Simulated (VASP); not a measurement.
# MnAs: structure and properties in VASP, part 2 of 13

Aim: relax MnAs with LDA + U, compute its properties on that cell and hold them against experiment. The start is a computed cell from the Materials Project.

VASP 6.6.1, plane waves and PAW; the level of theory is named at each step.

Still holding for the runs below: The k-mesh is coarse for a metal. A U on the itinerant d states of such a compound is hard to justify; it moves the bands at the Fermi level and favours large moments.

So far, largest spin moment in the PAW sphere (μB): step 2 (magnetic order: ferromagnetic) 4.17.

## Step 3: Magnetic order: antiferromagnetic within the cell

This step: LDA, DFT+U (Mn d 5 eV), spin-polarised from an antiferromagnetic start; plane waves and PAW (Mn_pv, As) (VASP 6.6.1).

Next, a pattern with opposite moments.

INCAR

```
SYSTEM = MnAs
PREC = Accurate
ENCUT = 400
EDIFF = 1E-06
NELM = 100
ISMEAR = 0
SIGMA = 0.05
LREAL = .FALSE.
ALGO = Normal
GGA = CA
NBANDS = 26
ISPIN = 2
MAGMOM = 4 -4 0 0
LDAU = .TRUE.
LDAUTYPE = 2
LDAUL = 2 -1
LDAUU = 5 0
LDAUJ = 0 0
LDAUPRINT = 1
LASPH = .TRUE.
LMAXMIX = 4
LORBIT = 11
LWAVE = .FALSE.
LCHARG = .FALSE.
KPAR = 8
ISIF = 2
```

POSCAR

```
MnAs
1.0
    3.7474839740      0.0000000000      0.0000000000
   -1.8737419870      3.2454163217      0.0000000000
    0.0000000000      0.0000000000      5.7162292751
Mn As
2 2
Direct
    0.0000000000      0.0000000000      0.0000000000
    0.0000000000      0.0000000000      0.5000000000
    0.6666666700      0.3333333300      0.7500000000
    0.3333333300      0.6666666700      0.2500000000
```

KPOINTS

```
Automatic mesh
0
Gamma
7 7 4
0 0 0
```

PAW data sets: Mn_pv and As (LDA family, release 64).

Launch:

```sh
mpirun -np 8 vasp_std
```

Log:

```text
[banner, memory and clock lines left out]
running    8 mpi-ranks, on    1 nodes
 distrk:  each k-point on    1 cores,    8 groups
 distr:  one band on    1 cores,    1 groups

 POSCAR found type information on POSCAR MnAs
 POSCAR found :  2 types and       4 ions
 [... a notice as in an earlier step ...]

 LDA part: xc-table for (Slater(with rela. corr.)+CA(PZ))
 , standard interpolation
 POSCAR, INCAR and KPOINTS ok, starting setup
 FFT: planning ... GRIDC
 FFT: planning ... GRID_SOFT
 FFT: planning ... GRID
 WAVECAR not read
 entering main loop
       N       E                     dE             d eps       ncg     rms          rms(c)
DAV:   1     0.302240568772E+03    0.30224E+03   -0.17455E+04  2800   0.123E+03
DAV:   2    -0.668157125146E+01   -0.30892E+03   -0.29977E+03  2522   0.368E+02
DAV:   3    -0.243647335543E+02   -0.17683E+02   -0.17266E+02  2934   0.955E+01
DAV:   4    -0.247602042030E+02   -0.39547E+00   -0.39310E+00  2742   0.137E+01
DAV:   5    -0.247654258020E+02   -0.52216E-02   -0.52201E-02  2942   0.185E+00    0.159E+01
DAV:   6    -0.253883638789E+02   -0.62294E+00   -0.28313E+01  2702   0.654E+01    0.213E+01
DAV:   7    -0.247996425063E+02    0.58872E+00   -0.71007E+00  2648   0.272E+01    0.788E+00
DAV:   8    -0.248520188504E+02   -0.52376E-01   -0.88008E-01  3168   0.729E+00    0.482E+00
DAV:   9    -0.248147141255E+02    0.37305E-01   -0.19952E-01  3216   0.437E+00    0.190E+00
DAV:  10    -0.248448434741E+02   -0.30129E-01   -0.52107E-02  3096   0.205E+00    0.898E-01
DAV:  11    -0.248495902193E+02   -0.47467E-02   -0.23635E-02  3370   0.986E-01    0.221E-01
DAV:  12    -0.248502722990E+02   -0.68208E-03   -0.11358E-03  2770   0.231E-01    0.122E-01
DAV:  13    -0.248504761992E+02   -0.20390E-03   -0.49985E-04  3160   0.150E-01    0.296E-02
DAV:  14    -0.248504744331E+02    0.17662E-05   -0.90536E-05  2888   0.755E-02    0.314E-02
DAV:  15    -0.248504848363E+02   -0.10403E-04   -0.44402E-05  3036   0.536E-02    0.133E-02
DAV:  16    -0.248504854831E+02   -0.64675E-06   -0.42665E-06  2436   0.132E-02
   1 F= -.24850485E+02 E0= -.24848003E+02  d E =-.496494E-02  mag=     0.0000
```

Run time: 17 s. Hardware: 8 MPI ranks of Intel Xeon Platinum 8375C at 2.90GHz (Ice Lake), shared host; peak memory 1.5 GiB; 2.1 min of CPU time.

Parts of OUTCAR (step 3):

```text
 Found     24 irreducible k-points:

   k-points           NKPTS =     24   k-points in BZ     NKDIM =     24   number of bands    NBANDS=     26

   NELECT =      36.0000    total number of electrons

atom =   1  type =  1  l = 2

 onsite density matrix

spin component  1

  0.9090 -0.0000  0.0000  0.0171  0.0000
 -0.0000  0.9053 -0.0000  0.0000  0.0171
  0.0000 -0.0000  0.9048 -0.0000 -0.0000
  0.0171  0.0000 -0.0000  0.9053  0.0000
  0.0000  0.0171 -0.0000  0.0000  0.9090

spin component  2

  0.0841  0.0000 -0.0000 -0.0626  0.0000
  0.0000  0.1208  0.0000 -0.0000 -0.0626
 -0.0000  0.0000  0.0553  0.0000 -0.0000
 -0.0626 -0.0000  0.0000  0.1208 -0.0000
  0.0000 -0.0626 -0.0000 -0.0000  0.0841

 occupancies and eigenvectors

  o =  0.0372  v =  0.0000  0.0000  0.0000  0.0000  0.0000  0.0000  0.5997  0.0000  0.0000  0.8002      0.0000  0.0000  0.0000  0.0000  0.0000  0.0000  0.0000  0.0000  0.0000  0.0000
  o =  0.0372  v =  0.0000  0.0000  0.0000  0.0000  0.0000 -0.8002  0.0000 -0.0000 -0.5997  0.0000      0.0000  0.0000  0.0000  0.0000  0.0000  0.0000  0.0000  0.0000  0.0000  0.0000
  o =  0.0553  v =  0.0000  0.0000  0.0000  0.0000  0.0000  0.0000  0.0000 -1.0000  0.0000  0.0000      0.0000  0.0000  0.0000  0.0000  0.0000  0.0000  0.0000  0.0000  0.0000  0.0000
  o =  0.1677  v =  0.0000  0.0000  0.0000  0.0000  0.0000  0.0000  0.8002  0.0000  0.0000 -0.5997      0.0000  0.0000  0.0000  0.0000  0.0000  0.0000  0.0000  0.0000  0.0000  0.0000
  o =  0.1677  v =  0.0000  0.0000  0.0000  0.0000  0.0000 -0.5997  0.0000  0.0000  0.8002 -0.0000      0.0000  0.0000  0.0000  0.0000  0.0000  0.0000  0.0000  0.0000  0.0000  0.0000
  o =  0.8900  v =  0.0000 -0.7441  0.0000 -0.0000  0.6681  0.0000  0.0000  0.0000  0.0000  0.0000      0.0000  0.0000  0.0000  0.0000  0.0000  0.0000  0.0000  0.0000  0.0000  0.0000
  o =  0.8900  v =  0.6681  0.0000 -0.0000 -0.7441 -0.0000  0.0000  0.0000  0.0000  0.0000  0.0000      0.0000  0.0000  0.0000  0.0000  0.0000  0.0000  0.0000  0.0000  0.0000  0.0000
  o =  0.9048  v =  0.0000  0.0000  1.0000 -0.0000 -0.0000  0.0000  0.0000  0.0000  0.0000  0.0000      0.0000  0.0000  0.0000  0.0000  0.0000  0.0000  0.0000  0.0000  0.0000  0.0000
  o =  0.9243  v =  0.0000 -0.6681  0.0000 -0.0000 -0.7441  0.0000  0.0000  0.0000  0.0000  0.0000      0.0000  0.0000  0.0000  0.0000  0.0000  0.0000  0.0000  0.0000  0.0000  0.0000
  o =  0.9243  v = -0.7441  0.0000 -0.0000 -0.6681 -0.0000  0.0000  0.0000  0.0000  0.0000  0.0000      0.0000  0.0000  0.0000  0.0000  0.0000  0.0000  0.0000  0.0000  0.0000  0.0000

atom =   2  type =  1  l = 2

 onsite density matrix

spin component  1

  0.0841  0.0000  0.0000  0.0626  0.0000
  0.0000  0.1208 -0.0000 -0.0000  0.0626
  0.0000 -0.0000  0.0553  0.0000 -0.0000
  0.0626 -0.0000  0.0000  0.1208  0.0000
  0.0000  0.0626 -0.0000  0.0000  0.0841

spin component  2

  0.9090 -0.0000 -0.0000 -0.0171  0.0000
 -0.0000  0.9053  0.0000  0.0000 -0.0171
 -0.0000  0.0000  0.9048 -0.0000 -0.0000
 -0.0171  0.0000 -0.0000  0.9053 -0.0000
  0.0000 -0.0171 -0.0000 -0.0000  0.9090

 occupancies and eigenvectors

  o =  0.0372  v =  0.0000  0.5997 -0.0000  0.0000 -0.8002  0.0000  0.0000  0.0000  0.0000  0.0000      0.0000  0.0000  0.0000  0.0000  0.0000  0.0000  0.0000  0.0000  0.0000  0.0000
  o =  0.0372  v = -0.8002  0.0000  0.0000  0.5997  0.0000  0.0000  0.0000  0.0000  0.0000  0.0000      0.0000  0.0000  0.0000  0.0000  0.0000  0.0000  0.0000  0.0000  0.0000  0.0000
  o =  0.0553  v =  0.0000  0.0000  1.0000 -0.0000 -0.0000  0.0000  0.0000  0.0000  0.0000  0.0000      0.0000  0.0000  0.0000  0.0000  0.0000  0.0000  0.0000  0.0000  0.0000  0.0000
  o =  0.1677  v =  0.0000  0.8002 -0.0000  0.0000  0.5997  0.0000  0.0000  0.0000  0.0000  0.0000      0.0000  0.0000  0.0000  0.0000  0.0000  0.0000  0.0000  0.0000  0.0000  0.0000
  o =  0.1677  v = -0.5997  0.0000 -0.0000 -0.8002 -0.0000  0.0000  0.0000  0.0000  0.0000  0.0000      0.0000  0.0000  0.0000  0.0000  0.0000  0.0000  0.0000  0.0000  0.0000  0.0000
  o =  0.8900  v =  0.0000  0.0000  0.0000  0.0000  0.0000  0.0000  0.7441  0.0000  0.0000  0.6681      0.0000  0.0000  0.0000  0.0000  0.0000  0.0000  0.0000  0.0000  0.0000  0.0000
  o =  0.8900  v =  0.0000  0.0000  0.0000  0.0000  0.0000  0.6681  0.0000  0.0000  0.7441 -0.0000      0.0000  0.0000  0.0000  0.0000  0.0000  0.0000  0.0000  0.0000  0.0000  0.0000
  o =  0.9048  v =  0.0000  0.0000  0.0000  0.0000  0.0000  0.0000  0.0000 -1.0000  0.0000  0.0000      0.0000  0.0000  0.0000  0.0000  0.0000  0.0000  0.0000  0.0000  0.0000  0.0000
  o =  0.9243  v =  0.0000  0.0000  0.0000  0.0000  0.0000  0.0000 -0.6681 -0.0000  0.0000  0.7441      0.0000  0.0000  0.0000  0.0000  0.0000  0.0000  0.0000  0.0000  0.0000  0.0000
  o =  0.9243  v =  0.0000  0.0000  0.0000  0.0000  0.0000 -0.7441  0.0000  0.0000  0.6681 -0.0000      0.0000  0.0000  0.0000  0.0000  0.0000  0.0000  0.0000  0.0000  0.0000  0.0000

 E-fermi :   6.3972

 spin component 1
 k-point     1 :       0.0000    0.0000    0.0000
  band No.  band energies     occupation
    ...
     12       1.7135      1.00000
     13       1.7135      1.00000
     14       2.2361      1.00000
     15       5.9365      1.00000
     16       5.9365      1.00000
     17       7.0958      0.00000
     18       7.0958      0.00000
     19       8.0289      0.00000
     20       8.8406      0.00000
     21       8.8406      0.00000
    ...

 k-point     2 :       0.1429   -0.0000    0.0000
  band No.  band energies     occupation
    ...
     13       1.6938      1.00000
     14       2.2471      1.00000
     15       4.8900      1.00000
     16       5.7164      1.00000
     17       5.8230      1.00000
     18       6.8152      0.00000
     19       7.9870      0.00000
     20       8.7038      0.00000
     21       9.1435      0.00000
     22       9.3822      0.00000
    ...

 k-point     3 :       0.2857   -0.0000    0.0000
  band No.  band energies     occupation
    ...
     13       1.7632      1.00000
     14       2.3236      1.00000
     15       3.2972      1.00000
     16       4.3916      1.00000
     17       5.1318      1.00000
     18       6.5266      0.00013
     19       6.9063      0.00000
     20       8.3911      0.00000
     21       9.3642      0.00000
     22       9.5909      0.00000
    ...

 k-point     4 :       0.4286   -0.0000    0.0000
  band No.  band energies     occupation
    ...
     15       2.9003      1.00000
     16       3.4291      1.00000
     17       4.6245      1.00000
     18       5.5633      1.00000
     19       6.3915      0.56388
     20       8.2678      0.00000
     21       9.3722      0.00000
     22       9.5000      0.00000
     23      10.0714      0.00000
     24      11.1423      0.00000
    ...

  Total        0.8597326      0.8597326      0.7978422      0.0000000      0.0000000      0.0000000
  in kB       19.8131771     19.8131771     18.3868684      0.0000000      0.0000000      0.0000000
  external PRESSURE =      19.3377409 kB  Pullay stress =       0.0000000 kB

 POSITION                                       TOTAL-FORCE (eV/Angst)
 -----------------------------------------------------------------------------------
      0.00000      0.00000      0.00000         0.000000      0.000000      0.000000
      0.00000      0.00000      2.85811         0.000000      0.000000      0.000000
      1.87374      1.08181      4.28717        -0.000000     -0.000000      0.000000
     -0.00000      2.16361      1.42906         0.000000     -0.000000      0.000000
 -----------------------------------------------------------------------------------
    total drift:                                0.000000     -0.000000      0.000000

  FREE ENERGIE OF THE ION-ELECTRON SYSTEM (eV)
  ---------------------------------------------------
  free  energy   TOTEN  =       -24.8504854831 eV

  energy  without entropy=      -24.8455205466  energy(sigma->0) =      -24.84800301

 total charge
# of ion       s       p       d       tot
------------------------------------------
    1        0.298   6.257   4.976  11.531
    2        0.298   6.257   4.976  11.531
    3        1.244   1.555   0.039   2.838
    4        1.244   1.555   0.039   2.838
--------------------------------------------------
tot          3.084  15.623  10.030  28.738

 magnetization (x)
# of ion       s       p       d       tot
------------------------------------------
    1        0.032   0.044   4.060   4.136
    2       -0.032  -0.044  -4.060  -4.136
    3        0.000   0.000   0.000   0.000
    4        0.000   0.000   0.000   0.000
--------------------------------------------------
tot          0.000   0.000  -0.000  -0.000

[... 8 parts as in an earlier step ...]

[... 4 further parts left out ...]
```

Numbers from this step:

```
SCF cycles              : 16
bands                   : 26
free energy (TOTEN)     : -24.85 eV
energy at zero smearing : -24.85 eV
Fermi energy            : 6.397 eV
pressure                : 1.934 GPa
```

Spin moment in the PAW sphere by atom:

```csv
atom,spin moment in the PAW sphere (μB)
Mn1,4.14
Mn2,-4.14
As3,0.00
As4,0.00
```

The energy lies +111.2 meV an atom from the first pattern. The run ends antiferromagnetic with a largest moment of 4.14 μB, and the mesh shows no gap.

[end of part 2 of 13]

[Lines on the potential files, build, host, timing and source positions are cut from VASP's logs without a mark.]

[Logs are printed without paths, hosts, clocks, repeated set-up lines and the standing remarks that a program may print on its own settings, such as how far it seeks lower states.]

[Hosts, paths, dates, database ids (printed as entryN), source tags and the programs' standing remarks are cut or masked in the printed files.]

[A measured line is paired with the nearest computed mode of its activity, which favours agreement.]

[In band tables of VASP the shares of atoms and orbitals are scaled to a sum of 1 inside the atoms' spheres.]
